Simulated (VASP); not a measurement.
# Bi2Te3 (Tellurobismuthite) with PBE: from relaxation to properties, part 3 of 5

What structure and properties does PBE give Bi2Te3 (Tellurobismuthite), and how near are they to the measured ones? The start is a cell from a database of measured crystal structures.

VASP 6.6.1, plane waves and PAW; the level of theory is named at each step.

So far, gap on the k-mesh (eV): step 2 (full relaxation (PBE)) 0.471; step 3 (second relaxation) 0.479; step 4 (density, ELF and potential (PBE)) 0.479. The relaxed cell has a = 4.443, c = 31.836 Å (conventional setting).

## 5. Bands along the symmetry lines (PBE)

Level of this step: PBE; plane waves and PAW (Bi_d, Te) (VASP).

Levels along the symmetry lines show where the bands peak and cross; KPOINTS_OPT computes them in the converged potential.

INCAR

```
SYSTEM = Bi2Te3
PREC = Accurate
ENCUT = 400
EDIFF = 1E-06
NELM = 100
ISMEAR = 0
SIGMA = 0.05
LREAL = .FALSE.
ALGO = Normal
GGA = PE
NBANDS = 39
LORBIT = 11
LWAVE = .FALSE.
LCHARG = .FALSE.
KPAR = 4
```

POSCAR

```
Bi2Te3
1.0
    2.2215988708      1.2826407060     10.6119677477
   -2.2215988708      1.2826407060     10.6119677477
    0.0000000000     -2.5652814122     10.6119677477
Bi Te
2 3
Direct
    0.3977415864      0.3977415864      0.3977415864
    0.6022584136      0.6022584136      0.6022584136
    0.0000000000      0.0000000000      0.0000000000
    0.2146622156      0.2146622156      0.2146622156
    0.7853377844      0.7853377844      0.7853377844
```

KPOINTS

```
Automatic mesh
0
Gamma
5 5 5
0 0 0
```

KPOINTS_OPT

```
Line mode
16
Line-mode
Reciprocal
  0.00000000   0.00000000   0.00000000 GAMMA
  0.50000000   0.00000000   0.00000000 L

  0.50000000   0.00000000   0.00000000 L
  0.50000000   0.17640595  -0.17640595 B1

  0.82359405   0.50000000   0.17640595 B
  0.50000000   0.50000000   0.50000000 Z

  0.50000000   0.50000000   0.50000000 Z
  0.00000000   0.00000000   0.00000000 GAMMA

  0.00000000   0.00000000   0.00000000 GAMMA
  0.33820297   0.00000000  -0.33820297 X

  0.66179703   0.33820297   0.00000000 Q
  0.50000000   0.50000000   0.00000000 F

  0.50000000   0.50000000   0.00000000 F
  0.66179703   0.66179703   0.17640595 P1

  0.66179703   0.66179703   0.17640595 P1
  0.50000000   0.50000000   0.50000000 Z

  0.50000000   0.00000000   0.00000000 L
  0.82359405   0.33820297   0.33820297 P
```

PAW data sets: Bi_d and Te (PBE family, release 64).

Started as:

```
$ mpirun -np 4 vasp_std
```

Log:

```text
[... set-up lines as in an earlier step ...]
 entering main loop
       N       E                     dE             d eps       ncg     rms          rms(c)
DAV:   1     0.389803908395E+03    0.38980E+03   -0.18227E+04  1482   0.959E+02
DAV:   2     0.231574340467E+02   -0.36665E+03   -0.34683E+03  1543   0.282E+02
DAV:   3    -0.170592213807E+02   -0.40217E+02   -0.39184E+02  1860   0.110E+02
DAV:   4    -0.186444705903E+02   -0.15852E+01   -0.15808E+01  1749   0.246E+01
DAV:   5    -0.187284303453E+02   -0.83960E-01   -0.83955E-01  2169   0.520E+00    0.651E+00
DAV:   6    -0.183890935266E+02    0.33934E+00   -0.32950E-01  2024   0.414E+00    0.477E+00
DAV:   7    -0.183962760593E+02   -0.71825E-02   -0.20139E-01  1856   0.161E+00    0.157E+00
DAV:   8    -0.184001330491E+02   -0.38570E-02   -0.26878E-02  1735   0.738E-01    0.583E-01
DAV:   9    -0.184003370150E+02   -0.20397E-03   -0.15380E-03  1950   0.262E-01    0.292E-01
DAV:  10    -0.184006639313E+02   -0.32692E-03   -0.80085E-04  1840   0.106E-01    0.527E-02
DAV:  11    -0.184006968358E+02   -0.32904E-04   -0.42449E-05  1883   0.325E-02    0.272E-02
DAV:  12    -0.184007049458E+02   -0.81100E-05   -0.12899E-05  1577   0.138E-02    0.848E-03
DAV:  13    -0.184007067474E+02   -0.18016E-05   -0.20618E-06  1555   0.873E-03    0.351E-03
DAV:  14    -0.184007066161E+02    0.13128E-06   -0.22369E-07  1196   0.260E-03
   1 F= -.18400707E+02 E0= -.18400707E+02  d E =-.540498E-13
 Start KPOINTS_OPT (optional k-point list driver)
k-point batch [1-19\144]
       N       E                     dE             ncg
DAV:   1     0.112615121657E+04   -0.11181E+05     1490
DAV:   2    -0.585969561105E+04   -0.69858E+04     1560
DAV:   3    -0.662660649499E+04   -0.76691E+03     1839
DAV:   4    -0.665666779574E+04   -0.30061E+02     1765
DAV:   5    -0.665818095655E+04   -0.15132E+01     2188
DAV:   6    -0.665820214103E+04   -0.21184E-01     1981
DAV:   7    -0.665820278927E+04   -0.64824E-03     2212
DAV:   8    -0.665820279751E+04   -0.82348E-05     1725
DAV:   9    -0.665820279784E+04   -0.32781E-06     1093
[...]
k-point batch [134-144\144]
       N       E                     dE             ncg
DAV:   1     0.695474545158E+04   -0.11978E+05      866
DAV:   2     0.290413350971E+04   -0.40506E+04      898
DAV:   3     0.247984862252E+04   -0.42428E+03     1065
DAV:   4     0.246398316311E+04   -0.15865E+02     1012
DAV:   5     0.246308327368E+04   -0.89989E+00     1279
DAV:   6     0.246307122697E+04   -0.12047E-01     1117
DAV:   7     0.246307088859E+04   -0.33838E-03     1287
DAV:   8     0.246307088336E+04   -0.52269E-05     1029
DAV:   9     0.246307088320E+04   -0.15822E-06      639
```

The job ended after 6.8 min (4 MPI ranks of Intel Xeon Platinum 8488C (Sapphire Rapids), shared host; peak memory 2.8 GiB; 27 min of CPU time).

OUTCAR, selected parts (step 5):

```text
   k-points           NKPTS =     19   k-points in BZ     NKDIM =     19   number of bands    NBANDS=     39

   NELECT =      48.0000    total number of electrons

 E-fermi :   5.4251

 k-point     4 :       0.2000    0.2000    0.0000
  band No.  band energies     occupation
    ...
     20       3.6173      2.00000
     21       3.8371      2.00000
     22       4.2782      2.00000
     23       4.4121      2.00000
     24       4.7335      2.00000
     25       6.6070      0.00000
     26       6.7770      0.00000
     27       6.8909      0.00000
     28       7.6040      0.00000
     29       7.7322      0.00000
    ...

  Total       -0.0094650     -0.0094650     -0.0073103      0.0000000      0.0000000      0.0000000
  in kB       -0.0835818     -0.0835818     -0.0645546      0.0000000      0.0000000      0.0000000
  external PRESSURE =      -0.0772394 kB  Pullay stress =       0.0000000 kB

 POSITION                                       TOTAL-FORCE (eV/Angst)
 -----------------------------------------------------------------------------------
      0.00000     -0.00000     12.66246         0.000000      0.000000     -0.008855
      0.00000     -0.00000     19.17344         0.000000     -0.000000      0.008855
      0.00000      0.00000      0.00000         0.000000      0.000000     -0.000000
      0.00000     -0.00000      6.83397         0.000000     -0.000000      0.008193
      0.00000     -0.00000     25.00194         0.000000      0.000000     -0.008193
 -----------------------------------------------------------------------------------
    total drift:                               -0.000000      0.000000      0.000000

  FREE ENERGIE OF THE ION-ELECTRON SYSTEM (eV)
  ---------------------------------------------------
  free  energy   TOTEN  =       -18.4007066161 eV

  energy  without entropy=      -18.4007066161  energy(sigma->0) =      -18.40070662

[... 11 parts as in an earlier step ...]

[... 5 further parts left out ...]
```

Spin-orbit coupling is off here; with elements this heavy it splits and shifts levels by tenths of an eV or more.

This step gave:

* bands: 39
* Fermi energy: 5.425 eV
* pressure: -0.007724 GPa
* least gap on mesh and path: 0.4788 eV
* least direct gap on mesh and path: 0.4789 eV

The electronic bands at the labelled points (eV, zero at the valence-band top; v1 is the highest filled band, c1 the lowest empty one):

```csv
point,v4,v3,v2,v1,c1,c2,c3,c4
Γ,-1.33,-0.64,-0.64,0.00,0.48,1.03,1.03,2.03
0.47 of the way,-1.47,-0.78,-0.69,-0.39,1.18,1.66,1.74,2.55
L,-2.42,-1.77,-0.73,-0.48,0.86,1.55,2.69,2.98
0.53 of the way,-2.09,-1.66,-1.29,-1.04,2.19,2.24,2.67,3.02
B1,-2.34,-1.45,-0.77,-0.58,1.48,1.83,2.52,3.44
jump to B,-2.34,-1.45,-0.77,-0.58,1.48,1.83,2.52,3.44
0.47 of the way,-1.40,-1.23,-0.85,-0.82,1.69,2.04,2.15,2.48
Z,-1.20,-0.77,-0.77,-0.28,0.79,1.29,1.29,1.89
0.47 of the way,-1.25,-0.71,-0.71,-0.17,0.66,1.16,1.16,1.96
Γ,-1.33,-0.64,-0.64,0.00,0.48,1.03,1.03,2.03
0.47 of the way,-1.92,-0.61,-0.49,-0.29,1.04,1.58,1.67,2.71
X,-2.58,-1.35,-0.94,-0.53,1.45,2.19,2.22,3.65
jump to Q,-2.58,-1.35,-0.94,-0.53,1.45,2.19,2.22,3.65
0.53 of the way,-2.50,-0.84,-0.53,-0.51,1.25,1.33,1.66,3.33
F,-1.64,-1.52,-1.05,-0.87,1.33,1.52,2.14,2.81
0.47 of the way,-1.81,-1.35,-1.03,-0.91,1.38,1.49,2.09,2.82
P1,-2.04,-1.12,-1.01,-0.96,1.36,1.55,1.94,2.84
0.47 of the way,-1.91,-1.11,-0.66,-0.38,1.11,1.57,2.15,2.76
Z,-1.20,-0.77,-0.77,-0.28,0.79,1.29,1.29,1.89
jump to L,-2.42,-1.77,-0.73,-0.48,0.86,1.55,2.69,2.98
0.53 of the way,-2.35,-1.47,-0.81,-0.70,1.06,1.69,2.15,2.92
P,-2.04,-1.12,-1.01,-0.96,1.36,1.55,1.94,2.84
```

Of the projections kept (Bi, Te), the largest for each band there; the rest of the weight can lie on other orbitals:

```csv
point,v4,v3,v2,v1,c1,c2,c3,c4
Γ,Te 0.67,Te 0.95,Te 0.95,Te 0.80,Bi 0.69,Bi 0.67,Bi 0.67,Bi 0.53
L,Te 0.61,Te 0.86,Te 0.95,Te 0.84,Bi 0.65,Bi 0.60,Te 0.57,Te 0.59
B1,Te 0.56,Te 0.89,Te 0.89,Te 0.83,Bi 0.56,Bi 0.60,Te 0.53,Bi 0.53
B,Te 0.56,Te 0.89,Te 0.89,Te 0.83,Bi 0.56,Bi 0.60,Te 0.53,Bi 0.53
Z,Te 0.61,Te 0.95,Te 0.95,Te 0.64,Te 0.54,Bi 0.60,Bi 0.60,Bi 0.60
Γ,Te 0.67,Te 0.95,Te 0.95,Te 0.80,Bi 0.69,Bi 0.67,Bi 0.67,Bi 0.53
```

The path finds the gap of the mesh within 0.02 eV, so the mesh comes close to both band edges.

## 6. Density of states (PBE)

A density of states needs more k-points than a total energy; ISMEAR = -5 takes tetrahedra, and LORBIT projects the states on the PAW spheres. The mesh is finer than in the run before.

Changes to INCAR since step 5:

```diff
@@ -5,3 +5,3 @@
 NELM = 100
-ISMEAR = 0
+ISMEAR = -5
 SIGMA = 0.05
@@ -15 +15,2 @@
 KPAR = 4
+NEDOS = 2001
```

POSCAR is that of step 5.

KPOINTS

```
Automatic mesh
0
Gamma
8 8 8
0 0 0
```

Started as:

```
$ mpirun -np 4 vasp_std
```

Log:

```text
[... set-up lines as in an earlier step ...]
 entering main loop
       N       E                     dE             d eps       ncg     rms          rms(c)
DAV:   1     0.390238071183E+03    0.39024E+03   -0.18282E+04  5078   0.963E+02
DAV:   2     0.223887030213E+02   -0.36785E+03   -0.34901E+03  5374   0.282E+02
DAV:   3    -0.171063076006E+02   -0.39495E+02   -0.38527E+02  6277   0.109E+02
DAV:   4    -0.186497480015E+02   -0.15434E+01   -0.15384E+01  6005   0.242E+01
DAV:   5    -0.187263653528E+02   -0.76617E-01   -0.76613E-01  7341   0.494E+00    0.650E+00
DAV:   6    -0.183875085504E+02    0.33886E+00   -0.32742E-01  7002   0.411E+00    0.473E+00
DAV:   7    -0.183950752245E+02   -0.75667E-02   -0.20080E-01  6274   0.160E+00    0.158E+00
DAV:   8    -0.183988653625E+02   -0.37901E-02   -0.26487E-02  5913   0.736E-01    0.574E-01
DAV:   9    -0.183990896089E+02   -0.22425E-03   -0.15110E-03  6733   0.259E-01    0.286E-01
DAV:  10    -0.183994094243E+02   -0.31982E-03   -0.78478E-04  6260   0.104E-01    0.519E-02
DAV:  11    -0.183994413627E+02   -0.31938E-04   -0.41648E-05  6324   0.322E-02    0.262E-02
DAV:  12    -0.183994493010E+02   -0.79383E-05   -0.12621E-05  5375   0.137E-02    0.855E-03
DAV:  13    -0.183994510549E+02   -0.17540E-05   -0.20697E-06  5239   0.831E-03    0.368E-03
DAV:  14    -0.183994509177E+02    0.13720E-06   -0.22142E-07  4149   0.255E-03
   1 F= -.18399451E+02 E0= -.18399451E+02  d E =0.000000E+00
```

Run time: 4.2 min. Hardware: 4 MPI ranks; peak memory 3.5 GiB.

Parts of OUTCAR (step 6):

```text
   k-points           NKPTS =     65   k-points in BZ     NKDIM =     65   number of bands    NBANDS=     39

   NELECT =      48.0000    total number of electrons

 E-fermi :   5.1946

 k-point     1 :       0.0000    0.0000    0.0000
  band No.  band energies     occupation
    ...
     20       3.8614      2.00000
     21       3.8614      2.00000
     22       4.5488      2.00000
     23       4.5488      2.00000
     24       5.1914      2.00000
     25       5.6657      0.00000
     26       6.2189      0.00000
     27       6.2189      0.00000
     28       7.2192      0.00000
     29       7.4186      0.00000
    ...

  Total        0.0631167      0.0631167     -0.0111801      0.0000000      0.0000000      0.0000000
  in kB        0.5573618      0.5573618     -0.0987275      0.0000000      0.0000000      0.0000000
  external PRESSURE =       0.3386653 kB  Pullay stress =       0.0000000 kB

 POSITION                                       TOTAL-FORCE (eV/Angst)
 -----------------------------------------------------------------------------------
      0.00000     -0.00000     12.66246         0.000000     -0.000000      0.027620
      0.00000     -0.00000     19.17344         0.000000      0.000000     -0.027620
      0.00000      0.00000      0.00000        -0.000000      0.000000      0.000000
      0.00000     -0.00000      6.83397         0.000000     -0.000000      0.019040
      0.00000     -0.00000     25.00194         0.000000      0.000000     -0.019040
 -----------------------------------------------------------------------------------
    total drift:                                0.000000      0.000000      0.000000

  FREE ENERGIE OF THE ION-ELECTRON SYSTEM (eV)
  ---------------------------------------------------
  free  energy   TOTEN  =       -18.3994509177 eV

  energy  without entropy=      -18.3994509177  energy(sigma->0) =      -18.39945092

[... 6 parts as in an earlier step ...]

[... 10 further parts left out ...]
```

Numbers from this step:

```
irreducible k-points           : 65
Fermi energy                   : 5.195 eV
pressure                       : 0.03387 GPa
gap on the k-mesh              : 0.4743 eV
least direct gap on the k-mesh : 0.4743 eV
```

The density of states has structure finer than the step of the table below, so its rows give means over 0.5 eV, whole bins alone (the curve runs from -12.0 to 4.81 eV). Peaks (eV: height): total -10.40: 9.48, -2.81: 7.07, -0.68: 8.44, 1.69: 6.52; Te p -2.81: 1.87, -0.68: 3.74, 1.69: 1.25, 3.41: 1.26; Bi p 1.33: 1.78, 1.69: 1.84, 2.06: 1.29, 3.41: 1.45; Te s -11.31: 1.07, -10.40: 6.17, -10.07: 1.88; Bi s -11.31: 2.04, -11.13: 1.88, -10.85: 1.98, -9.59: 1.15.

States under -12.0 eV and over 4.8 eV are left out. Table of density of states by energy, zero at the valence-band top; means over each step; values in states/eV/cell:

```csv
energy (eV),total,Te p,Bi p,Te s,Bi s,Te d
-11.5,2.77,0.0287,0.0138,0.686,1.17,0.00239
-11.0,2.26,0.0264,0.00956,0.464,1.10,0.00282
-10.5,3.70,0.00503,0.0603,2.38,0.0428,2.9e-4
-10.0,2.48,0.0189,0.0259,1.16,0.582,0.00166
-9.5,3.01,0.0258,0.0240,1.27,0.929,0.00274
-9.0,1.59,0.0165,0.0146,0.648,0.537,0.00113
-8.5,0.667,0.00642,0.00463,0.274,0.250,2.3e-4
-8.0,0.325,0.00285,0.00122,0.138,0.125,0
-7.5,3.1e-5,0,0,1.4e-5,1.3e-5,0
-7.0,0,0,0,0,0,0
-6.5,0,0,0,0,0,0
-6.0,0,0,0,0,0,0
-5.5,0,0,0,0,0,0
-5.0,0,0,0,0,0,0
-4.5,1.43,0.309,0.234,0.0148,6.4e-4,0.00201
-4.0,2.20,0.498,0.369,0.0162,0.00539,0.00487
-3.5,3.74,0.911,0.610,0.0361,0.0192,0.00992
-3.0,5.40,1.39,0.877,0.0744,0.0311,0.0171
-2.5,4.68,1.29,0.780,0.0577,0.0326,0.0181
-2.0,4.59,1.32,0.757,0.0782,0.0373,0.0204
-1.5,3.52,1.23,0.353,0.0398,0.0581,0.0121
-1.0,4.99,2.09,0.156,0.0303,0.143,0.00994
-0.5,5.41,2.37,0.133,0.0283,0.243,0.00906
0.0,0.148,0.0584,0.0106,0.00344,0.00817,3.5e-4
0.5,0.0318,0.00365,0.00913,0.00231,5.0e-4,3.8e-4
1.0,1.31,0.176,0.386,0.0686,0.0116,0.0218
1.5,5.62,0.958,1.61,0.171,0.0364,0.111
2.0,4.44,0.961,1.21,0.0854,0.0366,0.0862
2.5,2.70,0.631,0.773,0.0397,0.0178,0.0472
3.0,3.48,0.803,1.04,0.0487,0.0106,0.0669
3.5,3.68,0.923,1.05,0.0379,0.00756,0.0803
4.0,3.22,0.661,0.671,0.0219,0.00721,0.117
4.5,2.31,0.311,0.264,0.00805,0.00271,0.127
```

The gap on this mesh is 0.47 eV. In the top eV of the valence band the largest shares in the PAW spheres are Te p 43 %; in the lowest eV of the conduction band, Bi p 29 % and Te p 15 %. The rest lies in smaller channels or between the spheres.

(Continued in part 4 of 5.)

[Lines on the potential files, build, host, timing and source positions are cut from VASP's logs without a mark.]

[Logs are printed without paths, hosts, clocks, repeated set-up lines and the standing remarks that a program may print on its own settings, such as how far it seeks lower states.]

[Hosts, paths, dates, database ids (printed as entryN), source tags and the programs' standing remarks are cut or masked in the printed files.]

[A measured line is paired with the nearest computed mode of its activity, which favours agreement.]

[In band tables of VASP the shares of atoms and orbitals are scaled to a sum of 1 inside the atoms' spheres.]
